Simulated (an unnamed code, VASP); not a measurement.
# Mn2Ga2S5: VASP beside the unnamed code, part 2 of 2

One calculation is typed for both programs; each brings its own data sets and cutoff. How far apart do they land? The cell is taken from a series of VASP runs on this material, whose earlier steps may have relaxed, scaled or displaced it; both programs get it as it stands.

VASP 6.6.1 and the unnamed code.

So far. Step 2 (VASP: single point, PBE, DFT+U): The run ends at a pressure of 1.33 GPa, with forces up to 0.60 eV/Å.

**3. The unnamed code: single point, PBE, DFT+U**

Level of this step: the unnamed code beside VASP: Kohn-Sham DFT, plane waves, PBE, DFT+U (unnamed code).

The unnamed code runs on its default PAW (the set named soft_2) files.

The same cell, functional, mesh and smearing now go to the unnamed code, which takes its cutoff from its data sets.

Contents of input.yaml:

```yaml
crystal:
  lattice:
    - [3.7279544901, 0.0, 0.0]
    - [-1.8639772451, 3.2285032926, 0.0]
    - [0.0, 0.0, 15.333456]
  atoms:
    - { symbol: Mn, position: [0.33333333, 0.66666667, 0.401899], spin: 4.5 }
    - { symbol: Mn, position: [0.66666667, 0.33333333, 0.598101], spin: -4.5 }
    - { symbol: Ga, position: [0.33333333, 0.66666667, 0.828604] }
    - { symbol: Ga, position: [0.66666667, 0.33333333, 0.171396] }
    - { symbol: S, position: [0.0, 0.0, 0.5] }
    - { symbol: S, position: [0.33333333, 0.66666667, 0.68311] }
    - { symbol: S, position: [0.66666667, 0.33333333, 0.31689] }
    - { symbol: S, position: [0.33333333, 0.66666667, 0.105892] }
    - { symbol: S, position: [0.66666667, 0.33333333, 0.894108] }
hamiltonian:
  xc: pbe
  pseudopotentials: { kind: paw }
  hubbard: { sites: [{ species: Mn, l: d, u_eff: 4.0 }] }
magnetization:
  spin_polarized: true
kpoints:
  mp_grid: { grid: [8, 8, 2] }
scf:
  occupations: { method: fermi_dirac, width: 0.02 }
  n_extra_bands: 12
output:
  forces: true
  stress: true
  eigenvalues: true
```

Run with:

```bash
dft run input.yaml --threads 8 --pin off --max-ram 18432MiB --backend cpu --events-out ev --progress --plain --runs-dir out
```

Numbers of over 12 decimals in the logs are rounded to 6 here.

The program printed:

```text
Mn: projections on atomic orbitals take those of the free atom [Ne] 3s2 3p6 3d5 4s2, of charge +0.00 (hamiltonian.pseudopotentials.projection_atoms); the dataset's partial waves leave at most 9.0e-7 of an orbital's norm unspanned inside its sphere
Ga: projections on atomic orbitals take those of the free atom [Ar] 3d10 4s2 4p1, of charge +0.00 (hamiltonian.pseudopotentials.projection_atoms); the dataset's partial waves leave at most 1.1e-6 of an orbital's norm unspanned inside its sphere
S: projections on atomic orbitals take those of the free atom [Ne] 3s2 3p4, of charge +0.00 (hamiltonian.pseudopotentials.projection_atoms); the dataset's partial waves leave at most 1.6e-7 of an orbital's norm unspanned inside its sphere
scf.n_extra_bands = 12 over 43 filled bands (N_el = 86.0): the run solves 55 bands
Engine: dft, aarch64-unknown-linux-gnu
Pseudopotentials: kind: paw
Pseudopotential: Mn, paw, valence charge 15, recommended cutoff 420 eV (normal), Mn.paw
Pseudopotential: Ga, paw, valence charge 13, recommended cutoff 420 eV (normal), Ga.paw
Pseudopotential: S, paw, valence charge 6, recommended cutoff 420 eV (normal), S.paw
Functional definition: PBE
  parameter kappa = 0.804
  parameter beta = 0.066725
  exchange = pbe_x(kappa = kappa, mu = beta*pi^2/3)
  correlation = pbe_c(beta = beta)
Crystal: 9 atoms, lattice volume = 184.549 Å³
Basis set: ecut = 420 eV, 3639 PW (Γ), exchange–correlation on 50×50×216 points (8 copies of the dense FFT grid, shifted against one another)
Bands: 55, of which v1, the nominal top of the filled ones, is band 43 counted from 1 (42 counted from 0)
Symmetry: 6 space group operations
Space group: P3m1 (ITA 156), of the structure as read, at distance tolerance 5.7e-5 Å
Magnetic group: BNS 164.87 (UNI 1317), of the structure as read, at distance tolerance 5.7e-5 Å
k-points: 20 of 128 (time reversal used)
Non-local potential: Mn, projectors of the file, l = 0: 3, l = 1: 2, l = 2: 3, l = 3: 1
Non-local potential: Ga, projectors of the file, l = 0: 2, l = 1: 2, l = 2: 3, l = 3: 1
Non-local potential: S, projectors of the file, l = 0: 2, l = 1: 2, l = 2: 2
PAW form: soft (Blöchl's): semilocal exchange-correlation on the pseudo side does not see the compensation charge
PAW one-centre angular grid: Mn, 590 points (default); XC on 64 Gauss nodes
PAW one-centre angular grid: Ga, 590 points (default); XC on 64 Gauss nodes
PAW one-centre angular grid: S, 110 points (default); XC on 64 Gauss nodes
Initial density: superposition of atomic densities (chi_scale 0.1, normalization cell, long waves kept whole (reshape's long-wave potential 4.36 eV rms))
Starting moments: Σ|m| = 9 μB on 2 of 9 sites
Starting magnetic order: antiferromagnet; an inversion exchanges its spin sublattices: spin-degenerate at every k-point
Initial wavefunctions: pseudopotential atomic-orbital guess
Functional: x = pbe(κ = 0.804, μ = 0.219515), c = pbe(β = 0.066725)
SCF iter   1: F=—  HF=-19962.060771 eV  |F-HF|=—  |Δ(HF+E_count)|=         —  Δρ=2.76e-1 (↑2.76e-1 ↓2.76e-1)  dr2=2.64e3  dr2_m=4.12e1  M=0.001 μB ∫|m|=0.867 μB  β_m=0.30  ethr=3.10e-3  ⟨swp⟩=9.0  Hψ=10615  notcnv=0  defer=29
preconditioner: auto → Kerker (q_TF=auto, 2.402 Å⁻¹)  [metal: Δε(μ)=0.026 eV  Ē_g=10.946 eV  σ=0.020 eV  W_gap=0.31  n_scr=52 (ndim 8)  ℏωp=22.9 eV  f_vac=0.017  D(μ)=8.48/eV (n_scr^D=80)]
spin=Collinear: Kerker preconditioning applied to the charge; magnetization (m = ρ↑ − ρ↓) channel mixes plain (no charge-response kernel on spin).
SCF iter   2: F=—  HF=-19894.164166 eV  |F-HF|=—  |Δ(HF+E_count)|=    6.79e1  Δρ=8.35e-2 (↑8.35e-2 ↓8.35e-2)  dr2=1.59e2  dr2_m=1.01e0  M=0.000 μB ∫|m|=8.470 μB  β_m=1.00  ethr=3.10e-3  ⟨swp⟩=5.7  Hψ=6750  notcnv=0  defer=188
SCF iter   3: F=—  HF=-19885.490443 eV  |F-HF|=—  |Δ(HF+E_count)|=    8.67e0  Δρ=2.87e-2 (↑2.87e-2 ↓2.87e-2)  dr2=1.57e2  dr2_m=1.50e-1  M=0.000 μB ∫|m|=8.304 μB  β_m=1.00  ethr=3.10e-3  ⟨swp⟩=4.0  Hψ=5415  notcnv=0  defer=200
SCF iter   4: F=—  HF=-19880.646740 eV  |F-HF|=—  |Δ(HF+E_count)|=    4.84e0  Δρ=3.67e-2 (↑3.67e-2 ↓3.67e-2)  dr2=2.66e1  dr2_m=1.19e0  M=0.002 μB ∫|m|=9.277 μB  β_m=1.00  ethr=3.10e-3  ⟨swp⟩=5.5  Hψ=6093  notcnv=0  defer=170
SCF iter   5: F=—  HF=-19877.824979 eV  |F-HF|=—  |Δ(HF+E_count)|=    2.82e0  Δρ=1.63e-2 (↑1.63e-2 ↓1.63e-2)  dr2=6.15e0  dr2_m=6.17e-2  M=0.000 μB ∫|m|=9.600 μB  β_m=1.00  ethr=3.10e-3  ⟨swp⟩=8.0  Hψ=6626  notcnv=0  defer=118
SCF iter   6: F=—  HF=-19877.563227 eV  |F-HF|=—  |Δ(HF+E_count)|=   2.62e-1  Δρ=1.06e-2 (↑1.06e-2 ↓1.06e-2)  dr2=2.91e0  dr2_m=3.12e-2  M=0.000 μB ∫|m|=9.661 μB  β_m=0.30  ethr=3.10e-3  ⟨swp⟩=4.8  Hψ=4122  notcnv=0  defer=185
Mixer restart at iter 6: flushing history
spin-set hold released at iteration 6 (site moments contracting): the magnetisation degrees of freedom join the quasi-Newton model from the next iteration; the mixer history was flushed
SCF iter   7: F=—  HF=-19877.823672 eV  |F-HF|=—  |Δ(HF+E_count)|=   2.60e-1  Δρ=8.74e-3 (↑8.74e-3 ↓8.73e-3)  dr2=2.33e0  dr2_m=3.12e-2  M=0.000 μB ∫|m|=9.673 μB  β_m=0.65  ethr=3.10e-3  ⟨swp⟩=1.9  Hψ=2195  notcnv=0  defer=185
SCF iter   8: F=—  HF=-19878.093451 eV  |F-HF|=—  |Δ(HF+E_count)|=   2.70e-1  Δρ=2.95e-3 (↑2.94e-3 ↓2.95e-3)  dr2=1.23e0  dr2_m=3.02e-4  M=0.000 μB ∫|m|=9.709 μB  β_m=0.70  ethr=2.70e-3  ⟨swp⟩=4.7  Hψ=3368  notcnv=0  defer=167
SCF iter   9: F=—  HF=-19878.056896 eV  |F-HF|=—  |Δ(HF+E_count)|=   3.66e-2  Δρ=2.22e-3 (↑2.21e-3 ↓2.22e-3)  dr2=9.65e-1  dr2_m=1.32e-4  M=0.000 μB ∫|m|=9.706 μB  β_m=0.84  ethr=1.43e-3  ⟨swp⟩=2.3  Hψ=2572  notcnv=0  defer=167
[...]
SCF iter  12: F=—  HF=-19877.930820 eV  |F-HF|=—  |Δ(HF+E_count)|=   9.75e-3  Δρ=7.88e-4 (↑7.84e-4 ↓7.88e-4)  dr2=1.63e-2  dr2_m=2.38e-4  M=-0.000 μB ∫|m|=9.720 μB  β_m=0.73  ethr=5.08e-5  ⟨swp⟩=4.6  Hψ=4439  notcnv=0  defer=161
SCF iter  13: F=—  HF=-19877.929647 eV  |F-HF|=—  |Δ(HF+E_count)|=   1.17e-3  Δρ=3.23e-4 (↑3.23e-4 ↓3.23e-4)  dr2=3.55e-3  dr2_m=3.59e-5  M=0.000 μB ∫|m|=9.724 μB  β_m=0.86  ethr=1.90e-5  ⟨swp⟩=5.5  Hψ=4374  notcnv=0  defer=167
SCF iter  14: F=—  HF=-19877.929708 eV  |F-HF|=—  |Δ(HF+E_count)|=   6.07e-5  Δρ=1.47e-4 (↑1.47e-4 ↓1.46e-4)  dr2=4.46e-4  dr2_m=3.36e-6  M=-0.000 μB ∫|m|=9.725 μB  β_m=0.93  ethr=4.13e-6  ⟨swp⟩=4.4  Hψ=3438  notcnv=0  defer=167
SCF iter  15: F=—  HF=-19877.929771 eV  |F-HF|=—  |Δ(HF+E_count)|=   6.36e-5  Δρ=4.80e-5 (↑4.80e-5 ↓4.48e-5)  dr2=8.68e-5  dr2_m=2.72e-7  M=0.000 μB ∫|m|=9.725 μB  β_m=0.96  ethr=5.19e-7  ⟨swp⟩=2.1  Hψ=3017  notcnv=0  defer=163
SCF iter  16: F=—  HF=-19877.929772 eV  |F-HF|=—  |Δ(HF+E_count)|=   4.62e-7  Δρ=2.93e-5 (↑2.44e-5 ↓2.93e-5)  dr2=1.15e-5  dr2_m=7.19e-8  M=-0.000 μB ∫|m|=9.725 μB  β_m=0.98  ethr=1.01e-7  ⟨swp⟩=2.1  Hψ=2783  notcnv=0  defer=165
SCF iter  17: F=—  HF=-19877.929774 eV  |F-HF|=—  |Δ(HF+E_count)|=   2.35e-6  Δρ=1.78e-5 (↑1.15e-5 ↓1.78e-5)  dr2=1.80e-6  dr2_m=5.69e-8  M=0.000 μB ∫|m|=9.725 μB  β_m=0.93  ethr=1.34e-8  ⟨swp⟩=2.1  Hψ=3624  notcnv=0  defer=165
SCF iter  18: F=—  HF=-19877.929775 eV  |F-HF|=—  |Δ(HF+E_count)|=   3.54e-7  Δρ=9.29e-6 (↑9.04e-6 ↓9.29e-6)  dr2=5.27e-7  dr2_m=2.60e-8  M=-0.000 μB ∫|m|=9.725 μB  β_m=0.84  ethr=2.10e-9  ⟨swp⟩=2.2  Hψ=3745  notcnv=0  defer=165
iter 19 met the thresholds in force, and the SCF goes on: an eigenvalue changes by 0.57 meV, over its tolerance of 0.50 meV (output.eigenvalues, Limitations)
SCF iter  19: F=-19877.929775 eV  HF=-19877.929775 eV  |F-HF|=3.82e-8  |Δ(HF+E_count)|=   4.70e-8  Δρ=3.09e-6 (↑3.09e-6 ↓2.48e-6)  dr2=9.96e-8  dr2_m=1.72e-9  M=0.000 μB ∫|m|=9.725 μB  β_m=0.89  ethr=1.16e-10  ⟨swp⟩=14.7  Hψ=15508  notcnv=0
SCF iter  20: F=-19877.929775 eV  HF=-19877.929775 eV  |F-HF|=7.29e-9  |Δ(HF+E_count)|=   7.33e-8  Δρ=1.22e-6 (↑1.22e-6 ↓1.10e-6)  dr2=1.24e-8  dr2_m=2.64e-10  M=-0.000 μB ∫|m|=9.725 μB  ethr=1.16e-10  ⟨swp⟩=2.5  Hψ=7617  notcnv=0
SCF 1 converged in 20 iterations: F = -19877.929775 eV  dr2 = 1.24e-8
  greatest PAW one-centre occupation: 1.003 electrons in one spin orbital (limit 2), on the Mn atom at site 0 (counted from 0), in its partial waves of l = 1
SCF converged after 20 iterations
an eigenvalue changed by more than its tolerance at an iteration that met the thresholds in force, so the SCF went on 1 time: the last check found none over its tolerance
Magnetization: -0.0000 μB (43.0000 up, 43.0000 down)
Absolute magnetization: 9.7244 μB (∫|ρ↑−ρ↓|, with the PAW one-centre terms)
Spin contamination: 4.9750 ħ² per cell (⟨S²⟩ above its minimum at these occupations)
Per-site moments (μB) at R_I (Å): [(4.367550, 1.037961), (-4.367550, 1.037961), (-0.00955375, 0.920257), (0.00955377, 0.920257), (-6.442218375256704e-8, 1.083176), (-0.036058, 0.920257), (0.036058, 0.920257), (0.013928, 0.979752), (-0.013928, 0.979752)]
Free energy (F): -19877.929775 eV
Harris-Foulkes:  -19877.929775 eV  (|F-HF|=7.29e-9)
Internal energy: -19877.929775 eV  (E = F + TS)
E sigma→0 (E₀):  -19877.929775 eV
Entropy (-TS):   -0.000000 eV (-0.000 meV/atom)
Fermi energy:    7.533797 eV
--- Per-component energies (eV) ---
  E_band       = -852.302718
  E_kinetic    = 1360.421546
  E_local      = -12131.970300  (includes V_loc(G=0)·N_el)
  E_nonlocal   = 1502.457069
  E_hartree    = 5371.865197
  E_xc         = -843.714022
  E_vxc        = -834.364271  (∫ρ·V_xc dr)
  E_hubbard    = 1.294308  (on-site DFT+U / exact-exchange correction)
  E_vhub       = -18.546681  (the Hubbard potential's part of the band-sum identity)
  E_paw        = -9598.691770  (= ΣΔE_a)
  E_vpaw       = -1474.033783  (= ΣTr[D̂ρ^β])
  E_aug_tail   = -0.000226  (compensation charges beyond the density's cutoff)
  E_ewald      = -5539.591576
  E_smearing   = -0.000000  (= −TS)
  E_closure    = 0.000000  (closes the sum)
  Σ components = -19877.929775   (vs F -19877.929775, Δ=0.00e0)
--- Forces (eV/Å), atoms counted from 1 ---
  atom   1  Mn    -0.00000000    -0.00000000     0.13813408
  atom   2  Mn     0.00000000     0.00000000    -0.13813438
  atom   3  Ga    -0.00000000    -0.00000000    -0.25397507
  atom   4  Ga     0.00000000     0.00000000     0.25397730
  atom   5  S      0.00000000     0.00000000    -0.00000072
  atom   6  S     -0.00000000    -0.00000000     0.59039662
  atom   7  S      0.00000000     0.00000000    -0.59039920
  atom   8  S     -0.00000000    -0.00000000     0.03103432
  atom   9  S      0.00000000     0.00000000    -0.03103628
  max |Σ_I F_I| component: 3.34e-6 eV/Å
--- Stress (GPa, compression-positive) ---
        1.990981       0.000000      -0.000000
        0.000000       1.990981      -0.000000
       -0.000000      -0.000000       1.212073
  P = ⅓ Tr σ = 1.7313 GPa (17.313 kbar)
--- Band table (eV; the first three rows and the last of 40) ---
  k-point 0 ↑: bands = [... 39 lower, 6.5120, 6.5120, 7.2790, 7.2790, 7.7601, 8.2723, 10.5702, 10.5851, ... 8 higher]
  k-point 1 ↑: bands = [... 39 lower, 6.5106, 6.5106, 7.2793, 7.2793, 7.9877, 8.1779, 10.5775, 10.5851, ... 8 higher]
  k-point 2 ↑: bands = [... 39 lower, 5.9778, 6.3387, 6.7415, 7.1865, 8.5554, 8.9012, 10.4463, 10.5879, ... 8 higher]
  k-point 19 ↓: bands = [... 39 lower, 4.6412, 4.8891, 5.8127, 6.5434, 9.6047, 9.7970, 10.2880, 10.5348, ... 8 higher]
Occupation matrices written to <dir>
```

Wall time 25 s (8 threads of Arm Neoverse N1, shared host); peak memory 1 GiB.

The run ends at a pressure of 1.73 GPa, with forces up to 0.59 eV/Å.

**4. Comparison**

Known differences besides the potentials themselves: U acts on the PAW sphere in VASP and on atomic orbitals in the unnamed code, so only states and trends compare; the data sets hold 86 valence electrons in the unnamed code (default PAW (the set named soft_2) files) and 82 in VASP; the cutoff is 420 eV in the unnamed code and 350 eV in VASP (PREC = Normal); site moments are counted in spheres of each program's own size. Total energies have different zeros and are not compared.

The two programs side by side:

```
              quantity  unnamed  VASP  difference
        pressure (GPa)    1.73   1.33       +0.40
gap on the k mesh (eV)   0.481  0.474      +0.007
    moment on Mn1 (μB)    4.37   4.51       -0.14
    moment on Mn2 (μB)   -4.37  -4.51       +0.14
```

Forces (eV/Å; atoms numbered as in POSCAR):

```
atom       unnamed x, y, z          VASP x, y, z
 Mn1   0.000, 0.000, 0.138   0.000, 0.000, 0.189
 Mn2  0.000, 0.000, -0.138  0.000, 0.000, -0.189
 Ga3  0.000, 0.000, -0.254  0.000, 0.000, -0.281
 Ga4   0.000, 0.000, 0.254   0.000, 0.000, 0.281
  S5   0.000, 0.000, 0.000   0.000, 0.000, 0.000
  S6   0.000, 0.000, 0.590   0.000, 0.000, 0.600
  S7  0.000, 0.000, -0.590  0.000, 0.000, -0.600
  S8   0.000, 0.000, 0.031   0.000, 0.000, 0.020
  S9  0.000, 0.000, -0.031  0.000, 0.000, -0.020
```

The forces differ by 16 meV/Å r.m.s., which is 8.7 % of the r.m.s. force of 0.19 eV/Å (both taken over all components). A gap on the mesh is an upper bound, since the band edges may lie between its points.

**5. Outcome**

```
r.m.s. force difference (single point, PBE, DFT+U) : 16 meV/Å
```

The r.m.s. force difference is 16 meV/Å (single point, PBE, DFT+U). How closely two codes agree says nothing of how well the functional describes the real material.

[Lines on the potential files, build, host, timing and source positions are cut from VASP's logs without a mark.]

[Logs are printed without paths, hosts, clocks, repeated set-up lines and the standing remarks that a program may print on its own settings, such as how far it seeks lower states.]

[Hosts, paths, dates, database ids (printed as entryN), source tags and the programs' standing remarks are cut or masked in the printed files.]
